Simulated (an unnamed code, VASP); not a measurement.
# MoCl6: VASP beside the unnamed code

Aim: how closely do two programs agree when they are given the same cell, functional and k mesh? The cell is taken from a series of runs on this material, whose earlier steps may have relaxed, scaled, displaced or heated it; both programs get it as it stands.

Main program and level: unnamed code; plane waves, with VASP 6.6.1 beside it; HSE06 with D3(BJ).

## Step 1: Starting point

It takes space group P-31m (No. 162, trigonal). The conventional cell has a = 6.173 Å, b = 6.173 Å, c = 5.416 Å, α = 90.00°, β = 90.00°, γ = 120.00°. Nearest to Mo lie 6 Cl at 2.29 Å. Nearest to Cl lie 1 Mo at 2.29 Å. Farther neighbours and most contacts between anions are not listed.

Coordinates:

```xyz
7
Lattice="6.1735 0.0000 0.0000 -3.0867 5.3464 0.0000 0.0000 0.0000 5.4159" Properties=species:S:1:pos:R:3 pbc="T T T"
Mo    0.0000    0.0000    2.7080
Cl    0.9372    1.6232    1.3838
Cl   -2.1496    3.7232    1.3838
Cl    4.2992    0.0000    1.3838
Cl   -0.9372    1.6232    4.0322
Cl    1.8743    0.0000    4.0322
Cl    2.1496    3.7232    4.0322
```

## Step 2: VASP: single point, HSE06 with D3(BJ)

With cell and atoms fixed, the geometry can't cause a difference; cores, projectors, grids and the points listed under the comparison can.

Lines of VASP's logs that name or quote its potential files are left out.

The run reads the wave functions of an earlier VASP run, which isn't shown here.

Contents of INCAR:

```
SYSTEM = MoCl6
PREC = Accurate
ENCUT = 400
EDIFF = 1E-06
NELM = 100
ISMEAR = 0
SIGMA = 0.01
LREAL = .FALSE.
ALGO = Normal
LHFCALC = .TRUE.
AEXX = 0.25
GGA = PE
HFSCREEN = 0.208
IVDW = 12
VDW_S6 = 1
VDW_S8 = 2.31
VDW_A1 = 0.383
VDW_A2 = 5.685
LASPH = .TRUE.
NBANDS = 35
PRECFOCK = Fast
LORBIT = 11
LWAVE = .FALSE.
LCHARG = .FALSE.
ISIF = 2
```

Contents of POSCAR:

```
MoCl6
1.0
    6.1734763146      0.0000000000      0.0000000000
   -3.0867381573      5.3463873181      0.0000000000
    0.0000000000      0.0000000000      5.4159194200
Mo Cl
1 6
Direct
    0.0000000000      0.0000000000      0.5000000000
    0.3036071400      0.3036071400      0.2554997936
    0.0000000000      0.6963928600      0.2554997936
    0.6963928600      0.0000000000      0.2554997936
    0.0000000000      0.3036071400      0.7445002064
    0.3036071400      0.0000000000      0.7445002064
    0.6963928600      0.6963928600      0.7445002064
```

Contents of KPOINTS:

```
Automatic mesh
0
Gamma
2 2 2
0 0 0
```

The projector-augmented-wave data sets are Mo_sv and Cl (PBE family, release 64).

The run is started by

```sh
export OMP_NUM_THREADS=3
mpirun -np 1 vasp_std
```

Numbers of over 12 decimals in the logs are rounded to 6 here.

The program printed:

```text
[banner, memory and clock lines left out]
running    1 mpi-ranks, on    1 nodes
 distrk:  each k-point on    1 cores,    1 groups
 distr:  one band on    1 cores,    1 groups
 Offloading initialized ...    1 GPUs detected
 POSCAR found type information on POSCAR MoCl
 POSCAR found :  2 types and       7 ions
 LDA part: xc-table for (Slater+PW92), standard interpolation
 found WAVECAR, reading the header
 POSCAR, INCAR and KPOINTS ok, starting setup
 FFT: planning ... GRIDC
 FFT: planning ... GRID_SOFT
 FFT: planning ... GRID
 reading WAVECAR
 the WAVECAR file was read successfully
 initial charge from wavefunction
 entering main loop
       N       E                     dE             d eps       ncg     rms          rms(c)
DAV:   1    -0.336420651733E+02   -0.33642E+02   -0.11856E+00   283   0.614E+00    0.394E+00
DAV:   2    -0.334421030445E+02    0.19996E+00   -0.64283E-01   280   0.624E+00    0.196E+00
DAV:   3    -0.334512414194E+02   -0.91384E-02   -0.46093E-02   286   0.186E+00    0.588E-01
DAV:   4    -0.334560234207E+02   -0.47820E-02   -0.18151E-02   292   0.725E-01    0.363E-01
DAV:   5    -0.334539585418E+02    0.20649E-02   -0.68100E-03   286   0.653E-01    0.245E-01
DAV:   6    -0.334542407506E+02   -0.28221E-03   -0.47856E-04   298   0.175E-01    0.127E-01
DAV:   7    -0.334542573265E+02   -0.16576E-04   -0.22039E-04   295   0.101E-01    0.502E-02
DAV:   8    -0.334542335534E+02    0.23773E-04   -0.67607E-05   292   0.656E-02    0.455E-02
DAV:   9    -0.334542378545E+02   -0.43010E-05   -0.66839E-06   298   0.185E-02    0.245E-02
DAV:  10    -0.334542378098E+02    0.44718E-07   -0.30884E-06   263   0.131E-02
   1 F= -.35130596E+02 E0= -.35130596E+02  d E =-.778441E-61
```

Parts of OUTCAR (step 2):

```text
ion  position               nearest neighbor table
   1  0.000  0.000  0.500-   2 2.29   3 2.29   5 2.29   7 2.29   6 2.29   4 2.29
   2  0.304  0.304  0.255-   1 2.29
   3  0.000  0.696  0.255-   1 2.29
   4  0.696  0.000  0.255-   1 2.29
   5  0.000  0.304  0.745-   1 2.29
   6  0.304  0.000  0.745-   1 2.29
   7  0.696  0.696  0.745-   1 2.29

  LATTYP: Found a hexagonal cell.
 ALAT       =     6.1734763146
 C/A-ratio  =     0.8772884424

 Subroutine GETGRP returns: Found 12 space group operations
 (whereof 12 operations were pure point group operations)

The static configuration has the point symmetry D_3d.

 Found      4 irreducible k-points:

   k-points           NKPTS =      4   k-points in BZ     NKDIM =      8   number of bands    NBANDS=     35

   dimension x,y,z NGX =    40 NGY =   40 NGZ =   36
   dimension x,y,z NGXF=    80 NGYF=   80 NGZF=   72

   ENCUT  =  400.0 eV  29.40 Ry    5.42 a.u.  10.07 10.07  8.83*2*pi/ulx,y,z

   NELECT =      56.0000    total number of electrons

 k-points in reciprocal lattice and weights: Automatic mesh
   0.00000000  0.00000000  0.00000000       0.125
   0.50000000  0.00000000  0.00000000       0.375
   0.00000000  0.00000000  0.50000000       0.125
   0.50000000  0.00000000  0.50000000       0.375

  exchange ACFDT corr.  =         0.00000000  see jH, gK, PRB 81, 115126

 average (electrostatic) potential at core
       1 -77.9011       2 -89.7624       3 -89.7624       4 -89.7624       5 -89.7624
       6 -89.7624       7 -89.7624

 E-fermi :  -0.1074

 k-point     1 :       0.0000    0.0000    0.0000
  band No.  band energies     occupation
    ...
     24      -0.8185      2.00000
     25      -0.8185      2.00000
     26      -0.5734      2.00000
     27      -0.5734      2.00000
     28      -0.2229      2.00000
     29       1.4898      0.00000
     30       2.0941      0.00000
     31       2.0941      0.00000
     32       4.8907      0.00000
     33       4.8907      0.00000
    ...

 k-point     2 :       0.5000    0.0000    0.0000
  band No.  band energies     occupation
    ...
     24      -0.9246      2.00000
     25      -0.9245      2.00000
     26      -0.7835      2.00000
     27      -0.4763      2.00000
     28      -0.3781      2.00000
     29       1.5810      0.00000
     30       1.8895      0.00000
     31       2.3060      0.00000
     32       4.9991      0.00000
     33       5.4774      0.00000
    ...

 k-point     3 :       0.0000    0.0000    0.5000
  band No.  band energies     occupation
    ...
     24      -0.7569      2.00000
     25      -0.6554      2.00000
     26      -0.6554      2.00000
     27      -0.6321      2.00000
     28      -0.6321      2.00000
     29       1.8327      0.00000
     30       1.8327      0.00000
     31       1.9404      0.00000
     32       5.4889      0.00000
     33       5.4889      0.00000
    ...

 Edisp (eV)   -1.67636

  Total      -2.18772    -2.18772    -1.17917     0.00000     0.00000    -0.00000
  in kB     -19.60829   -19.60829   -10.56874     0.00000     0.00000    -0.00000
  external pressure =      -16.60 kB  Pullay stress =        0.00 kB

  energy-cutoff  :      400.00
  volume of cell :      178.76
      direct lattice vectors                 reciprocal lattice vectors
     6.173476315  0.000000000  0.000000000     0.161983289  0.093521096 -0.000000000
    -3.086738157  5.346387318  0.000000000     0.000000000  0.187042191  0.000000000
     0.000000000  0.000000000  5.415919420     0.000000000 -0.000000000  0.184640856

 POSITION                                       TOTAL-FORCE (eV/Angst)
 -----------------------------------------------------------------------------------
      0.00000      0.00000      2.70796        -0.000000      0.000000      0.000000
      0.93716      1.62320      1.38377        -0.156118     -0.270405      0.322101
     -2.14958      3.72319      1.38377        -0.156118      0.270405      0.322101
      4.29916      0.00000      1.38377         0.312237      0.000000      0.322101
     -0.93716      1.62320      4.03215         0.156118     -0.270405     -0.322101
      1.87431      0.00000      4.03215        -0.312237      0.000000     -0.322101
      2.14958      3.72319      4.03215         0.156118      0.270405     -0.322101
 -----------------------------------------------------------------------------------
    total drift:                               -0.000000      0.000000      0.000000

  FREE ENERGIE OF THE ION-ELECTRON SYSTEM (eV)
  ---------------------------------------------------
  free  energy   TOTEN  =       -35.1305961747 eV

  energy  without entropy=      -35.1305961747  energy(sigma->0) =      -35.13059617

 total charge
# of ion       s       p       d       tot
------------------------------------------
    1        2.353   6.297   3.327  11.976
    2        1.608   3.496   0.000   5.104
    3        1.608   3.496   0.000   5.104
    4        1.608   3.496   0.000   5.104
    5        1.608   3.496   0.000   5.104
    6        1.608   3.496   0.000   5.104
    7        1.608   3.496   0.000   5.104
--------------------------------------------------
tot         12.000  27.274   3.327  42.601

[... 1 further part left out ...]
```

This run has no spin polarisation, so a moment on Mo, if there is one, isn't seen.

## Step 3: unnamed code: single point, HSE06 with D3(BJ)

Unnamed-code runs on PAW files that the input asks for by source.

The same cell, functional and mesh now go to the unnamed code, which takes its cutoff from its data sets.

Contents of input.yaml:

```yaml
crystal:
  lattice:
    - [6.1734763146, 0.0, 0.0]
    - [-3.0867381573, 5.3463873181, 0.0]
    - [0.0, 0.0, 5.41591942]
  atoms:
    - { symbol: Mo, position: [0.0, 0.0, 0.5] }
    - { symbol: Cl, position: [0.30360714, 0.30360714, 0.2554997936] }
    - { symbol: Cl, position: [1.0, 0.69639286, 0.2554997936] }
    - { symbol: Cl, position: [0.69639286, 0.0, 0.2554997936] }
    - { symbol: Cl, position: [1.0, 0.30360714, 0.7445002064] }
    - { symbol: Cl, position: [0.30360714, 0.0, 0.7445002064] }
    - { symbol: Cl, position: [0.69639286, 0.69639286, 0.7445002064] }
kpoints:
  mp_grid: { grid: [2, 2, 2] }
hamiltonian:
  xc: hse06
  pseudopotentials: { kind: paw, source: dft }
  dispersion: d3bj
scf:
  occupations: { method: fixed }
  n_extra_bands: 6
  lower_state_search: "off"
  convergence: { dr2_threshold: 1.0e-09 }
output:
  eigenvalues: true
```

The run is started by

```sh
dft run input.yaml --threads 4 --pin off --max-ram 18432MiB --backend cpu --events-out ev --progress --plain --runs-dir out
```

The program printed:

```text
scf.n_extra_bands = 6 over 28 filled bands (N_el = 56.0): the run solves 34 bands
exact exchange: scf.exx.singularity resolves to wigner_seitz, which cuts the screened interaction at the faces of the exchange supercell's Wigner-Seitz cell, so that each pair interacts once, at the shortest of its separations (the periodic images that this leaves out come, for a point-like exchange hole, to about 0.001 eV on a filled level). The cut falls within the interaction's reach, and what an exchange supercel [...]
Engine: dft, aarch64-unknown-linux-gnu
Pseudopotentials: kind: paw
Pseudopotential: Mo, paw, valence charge 14, recommended cutoff 500 eV (normal), Mo.paw
Pseudopotential: Cl, paw, valence charge 7, recommended cutoff 660 eV (normal), Cl.paw
Functional definition: HSE06
  parameter a = 0.25
  parameter omega = 0.11/bohr
  exchange = pbe_x - a*pbe_x_sr(omega) + a*exact_x_sr(omega)
  correlation = pbe_c
davidson cushion auto → on  (no smearing: the cushion is to keep the highest requested band from converging to the state above it; pin scf.eigensolver.cushion to override)
Crystal: 7 atoms, lattice volume = 178.757 Å³
Basis set: ecut = 660 eV, 6845 PW (Γ)
Bands: 34, of which v1, the nominal top of the filled ones, is band 28 counted from 1 (27 counted from 0)
Symmetry: 12 space group operations
Space group: P-31m (ITA 162), of the structure as read, at distance tolerance 5.6e-5 Å
k-points: 4 of 8
Non-local potential: Mo, projectors of the file, l = 0: 3, l = 1: 3, l = 2: 2, l = 3: 2
Non-local potential: Cl, projectors of the file, l = 0: 2, l = 1: 2, l = 2: 2, l = 3: 1
PAW form: soft (Blöchl's): semilocal exchange-correlation on the pseudo side does not see the compensation charge
PAW frozen core: Mo, regenerated for the run's functional, and the local potential with it (the file was generated under x = pbe(κ = 0.804, μ = 0.219515), c = pbe(β = 0.066725))
PAW frozen core: Cl, regenerated for the run's functional, and the local potential with it (the file was generated under x = pbe(κ = 0.804, μ = 0.219515), c = pbe(β = 0.066725))
PAW one-centre angular grid: Mo, 590 points (default); XC on 64 Gauss nodes
PAW one-centre angular grid: Cl, 194 points (default); XC on 64 Gauss nodes
Initial density: superposition of atomic densities (chi_scale 0.1, normalization cell, long waves kept (reshape's long-wave potential 0.04 eV rms))
Initial wavefunctions: pseudopotential atomic-orbital guess
Functional: x = pbe(κ = 0.804, μ = 0.219515), c = pbe(β = 0.066725), warm-up for x = pbe(κ = 0.804, μ = 0.219515) + 0.25 (exact − pbe) at short range (hse, ω = 0.207870 Å⁻¹), c = pbe(β = 0.066725); HSE06 as pw.x's `hse` composes it (authors' and Libxc's form: `xc: wpbeh`)
SCF iter   1: F=—  HF=-11440.401043 eV  |F-HF|=—  |Δ(HF+E_count)|=         —  Δρ=4.69e-2  dr2=3.31e0  ethr=1.00e-1  ⟨swp⟩=6.2  Hψ=397  notcnv=0
preconditioner: auto → none  [insulator: Δε(μ)=0.778 eV  Ē_g=8.526 eV  n_scr=26 (ndim 8)  ℏωp=19.2 eV  f_vac=0.038]
SCF iter   2: F=—  HF=-11440.659711 eV  |F-HF|=—  |Δ(HF+E_count)|=   2.59e-1  Δρ=4.31e-2  dr2=7.25e0  ethr=5.91e-3  ⟨swp⟩=4.5  Hψ=415  notcnv=0  defer=1
SCF iter   3: F=—  HF=-11440.152191 eV  |F-HF|=—  |Δ(HF+E_count)|=   5.08e-1  Δρ=3.36e-2  dr2=4.72e0  ethr=5.91e-3  ⟨swp⟩=3.8  Hψ=355  notcnv=0
SCF iter   4: F=—  HF=-11439.688589 eV  |F-HF|=—  |Δ(HF+E_count)|=   4.64e-1  Δρ=1.22e-2  dr2=4.20e-1  ethr=5.91e-3  ⟨swp⟩=2.0  Hψ=300  notcnv=0
SCF iter   5: F=—  HF=-11439.644305 eV  |F-HF|=—  |Δ(HF+E_count)|=   4.43e-2  Δρ=4.09e-3  dr2=5.86e-2  ethr=7.50e-4  ⟨swp⟩=3.0  Hψ=308  notcnv=0  defer=1
iter 6 solved again at ethr=4.80e-6 eV; its pass at ethr=1.05e-4 eV (dr2=2.69e-3 eV) is discarded
SCF iter   6: F=—  HF=-11439.639213 eV  |F-HF|=—  |Δ(HF+E_count)|=   5.09e-3  Δρ=9.88e-4  dr2=2.46e-3  ethr=4.80e-6  ⟨swp⟩=4.5  Hψ=713  notcnv=0  defer=2
SCF iter   7: F=—  HF=-11439.638961 eV  |F-HF|=—  |Δ(HF+E_count)|=   2.52e-4  Δρ=3.37e-4  dr2=2.60e-4  ethr=4.39e-6  ⟨swp⟩=3.2  Hψ=340  notcnv=0
SCF iter   8: F=-11439.638872 eV  HF=-11439.638882 eV  |F-HF|=9.65e-6  |Δ(HF+E_count)|=   7.96e-5  Δρ=8.30e-5  dr2=1.22e-5  ethr=4.65e-7  ⟨swp⟩=3.5  Hψ=377  notcnv=0
SCF 1 stopped early in 8 iterations: F = -11439.638872 eV  dr2 = 1.22e-5
  greatest PAW one-centre occupation: 0.985 electrons in one spin orbital (limit 2), on the Mo atom at site 0 (counted from 0), in its partial waves of l = 0
Initial density: handed on by an earlier stage of this run
Initial wavefunctions: those handed on with the density
Functional: x = pbe(κ = 0.804, μ = 0.219515) + 0.25 (exact − pbe) at short range (hse, ω = 0.207870 Å⁻¹), c = pbe(β = 0.066725); HSE06 as pw.x's `hse` composes it (authors' and Libxc's form: `xc: wpbeh`)
Exchange kernel: α = 0.2500, screened, ω = 0.2079 Å⁻¹, Wigner–Seitz truncation, v(0) = 961.9161 eV·Å³, q-mesh 2×2×2, nearest image of the exchange supercell L = 10.83 Å, pair-density grid 36×36×30, without the augmentation charges, whose exchange is taken in its separable form by FFT convolution over the k-point mesh (sized by the pseudopotential files, 45×45×48 at the most), smooth part of the exact exchange by density-matrix convolution
Frozen-core exchange: fock
SCF iter   1: F=—  HF=-11445.022398 eV  |F-HF|=—  |Δ(HF+E_count)|=         —  Δρ=1.68e-2  dr2=1.37e0  ethr=2.18e-7  ⟨swp⟩=9.8  Hψ=884  notcnv=0
preconditioner: auto → none  [insulator: Δε(μ)=2.193 eV  Ē_g=10.260 eV  n_scr=26 (ndim 8)  ℏωp=19.2 eV  f_vac=0.056]
[...]
SCF iter   6: F=—  HF=-11444.829120 eV  |F-HF|=—  |Δ(HF+E_count)|=   6.93e-4  Δρ=3.08e-4  dr2=2.90e-4  ethr=8.00e-8  ⟨swp⟩=4.2  Hψ=460  notcnv=0
SCF iter   7: F=-11444.829069 eV  HF=-11444.829072 eV  |F-HF|=3.34e-6  |Δ(HF+E_count)|=   4.83e-5  Δρ=3.20e-5  dr2=9.35e-6  ethr=8.00e-8  ⟨swp⟩=3.0  Hψ=355  notcnv=0
SCF 2 stopped early in 7 iterations: F = -11444.829069 eV  dr2 = 9.35e-6
  greatest PAW one-centre occupation: 0.984 electrons in one spin orbital (limit 2), on the Mo atom at site 0 (counted from 0), in its partial waves of l = 0
hybrid outer 1: dexx = +2.448e-2 eV, tail = 3.01e-5 eV
Exchange kernel: α = 0.2500, screened, ω = 0.2079 Å⁻¹, Wigner–Seitz truncation, v(0) = 961.9161 eV·Å³, q-mesh 2×2×2, nearest image of the exchange supercell L = 10.83 Å, pair-density grid 36×36×30, without the augmentation charges, whose exchange is taken in its separable form by FFT convolution over the k-point mesh (sized by the pseudopotential files, 45×45×48 at the most), smooth part of the exact exchange by density-matrix convolution
Frozen-core exchange: fock
SCF iter   1: F=—  HF=-11444.828776 eV  |F-HF|=—  |Δ(HF+E_count)|=         —  Δρ=4.62e-5  dr2=2.47e-6  ethr=2.69e-7  ⟨swp⟩=3.0  Hψ=313  notcnv=0
preconditioner: auto → none  [insulator: Δε(μ)=1.707 eV  Ē_g=9.943 eV  n_scr=26 (ndim 8)  ℏωp=19.2 eV  f_vac=0.060]
SCF iter   2: F=—  HF=-11444.828777 eV  |F-HF|=—  |Δ(HF+E_count)|=   1.06e-6  Δρ=2.21e-5  dr2=1.46e-6  ethr=3.83e-9  ⟨swp⟩=4.5  Hψ=411  notcnv=0
SCF iter   3: F=—  HF=-11444.828777 eV  |F-HF|=—  |Δ(HF+E_count)|=   1.88e-7  Δρ=7.70e-6  dr2=1.72e-7  ethr=2.32e-9  ⟨swp⟩=2.0  Hψ=300  notcnv=0
iter 4 solved again at ethr=1.13e-12 eV; its pass at ethr=2.80e-10 eV (dr2=6.30e-10 eV) is discarded
SCF iter   4: F=—  HF=-11444.828777 eV  |F-HF|=—  |Δ(HF+E_count)|=   1.92e-8  Δρ=9.68e-7  dr2=2.70e-8  ethr=1.77e-12 (applied; sched 1.13e-12)  ⟨swp⟩=4.8  Hψ=808  notcnv=0
eigensolver tolerance schedule calibrated: the retry pair's looser diagonalisation under-reported the residual by θ = 0.30 (0.12/decade); ethr = c·dr2/N_el runs at the constant in force after the calibration composes with the one it found (an armed cap, an earlier calibration), c = 6.5e-2
SCF iter   5: F=—  HF=-11444.828777 eV  |F-HF|=—  |Δ(HF+E_count)|=   1.07e-7  Δρ=4.17e-6  dr2=8.03e-8  ethr=1.04e-12  ⟨swp⟩=6.0  Hψ=557  notcnv=0  defer=3
SCF iter   6: F=—  HF=-11444.828777 eV  |F-HF|=—  |Δ(HF+E_count)|=   1.18e-8  Δρ=4.10e-7  dr2=1.61e-9  ethr=1.93e-12 (applied; sched 1.04e-12)  ⟨swp⟩=5.0  Hψ=533  notcnv=0
SCF iter   7: F=-11444.828777 eV  HF=-11444.828777 eV  |F-HF|=1.20e-10  |Δ(HF+E_count)|=   3.06e-9  Δρ=4.93e-7  dr2=2.93e-10  ethr=1.48e-12 (applied; sched 1.04e-12)  ⟨swp⟩=4.0  Hψ=406  notcnv=0  defer=4
SCF 3 converged in 7 iterations: F = -11444.828777 eV  dr2 = 2.93e-10
hybrid outer 2: dexx = +1.646e-6 eV, tail = 3.38e-9 eV, Δε = 1.08e-3 eV (about 1.30e-5 eV left of the loop's levels)
hybrid SCF converged: 2 outer / 14 inner (+8 warm-up), last move |dexx| = 1.65e-6 eV, tail = 3.38e-9 eV
Stability not checked: this state was not tested for a lower state beside it, because the functional holds exact exchange (a hybrid, or Hartree-Fock), whose exchange loop this test does not read (fock_operator; see scf.lower_state_search)
Free energy (F): -11444.828777 eV
Frozen-core exchange: fock
Harris-Foulkes:  -11444.828777 eV  (|F-HF|=1.20e-10)
Internal energy: -11444.828777 eV  (E = F + TS)
E sigma→0 (E₀):  -11444.828777 eV
Fermi energy:    1.570968 eV
--- Per-component energies (eV) ---
  E_band       = -538.177055
  E_kinetic    = 1498.788572
  E_local      = -4002.676001  (includes V_loc(G=0)·N_el)
  E_nonlocal   = 547.722406
  E_hartree    = 1279.391193
  E_xc         = -853.634351
  E_vxc        = -812.072654  (∫ρ·V_xc dr)
  E_exx        = -131.252700  (= α·E_x^exact, valence–valence)
  E_paw        = -6984.865133  (= ΣΔE_a)
  E_vpaw       = -66.216839  (= ΣTr[D̂ρ^β])
  E_aug_tail   = 0.000084  (compensation charges beyond the density's cutoff)
  E_ewald      = -2795.513375
  E_disp       = -1.676688  (pairwise vdW)
  E_core_change = -1.112785  (= ΣΔE_core)
  E_smearing   = -0.000000  (= −TS)
  E_closure    = 0.000000  (closes the sum)
  Σ components = -11444.828777   (vs F -11444.828777, Δ=1.82e-12)
--- Band table (eV) ---
  k-point 0: bands = [... 24 lower, 0.9811, 1.2190, 1.2190, 1.5710, 3.2784, 3.8850, 3.8850, 6.6704, ... 2 higher]
  k-point 1: bands = [... 24 lower, 1.1438, 1.1438, 1.1662, 1.1662, 3.6225, 3.6225, 3.7321, 7.2671, ... 2 higher]
  k-point 2: bands = [... 24 lower, 0.8751, 1.0157, 1.3183, 1.4215, 3.3703, 3.6807, 4.0977, 6.7788, ... 2 higher]
  k-point 3: bands = [... 24 lower, 0.9534, 0.9857, 1.0729, 1.1621, 3.3614, 3.6633, 4.1612, 6.5883, ... 2 higher]
```

The job ended after 17 s (4 threads of Arm Neoverse V1, shared host; peak memory 2.6 GiB).

## Step 4: Comparison

Known differences besides the potentials themselves: exact exchange at q = 0 is treated differently, which shows on coarse meshes; VASP keeps PBE cores, the unnamed code makes them for the functional; fixed occupations in the unnamed code, narrow Gaussian smearing in VASP; the cutoff is 660 eV in the unnamed code and 400 eV in VASP; VASP takes a coarser grid for exact exchange (PRECFOCK = Fast). Total energies have different zeros and are not compared.

Both answers:

| quantity | unnamed code | VASP | difference |
| --- | --- | --- | --- |
| gap on the k mesh (eV) | 1.707 | 1.713 | -0.005 |

A gap on the mesh is an upper bound, since the band edges may lie between its points.

## Step 5: Outcome

```yaml
difference_in_gap_on_the_k_mesh_single_point_hse06_with_d3_bj: -0.0053 eV
```

**Reading.** The difference in gap on the k mesh is -0.0053 eV (single point, HSE06 with D3(BJ)), within the 0.08 eV picked in this series as the mark of a large difference. How closely two codes agree says nothing of how well the functional describes the real material.

[Lines on the potential files, build, host, timing and source positions are cut from VASP's logs without a mark.]

[Logs are printed without paths, hosts, clocks, repeated set-up lines and the standing remarks that a program may print on its own settings, such as how far it seeks lower states.]

[Hosts, paths, dates, database ids (printed as entryN), source tags and the programs' standing remarks are cut or masked in the printed files.]

[VASP runs that did not converge can be left out without a line of their own.]
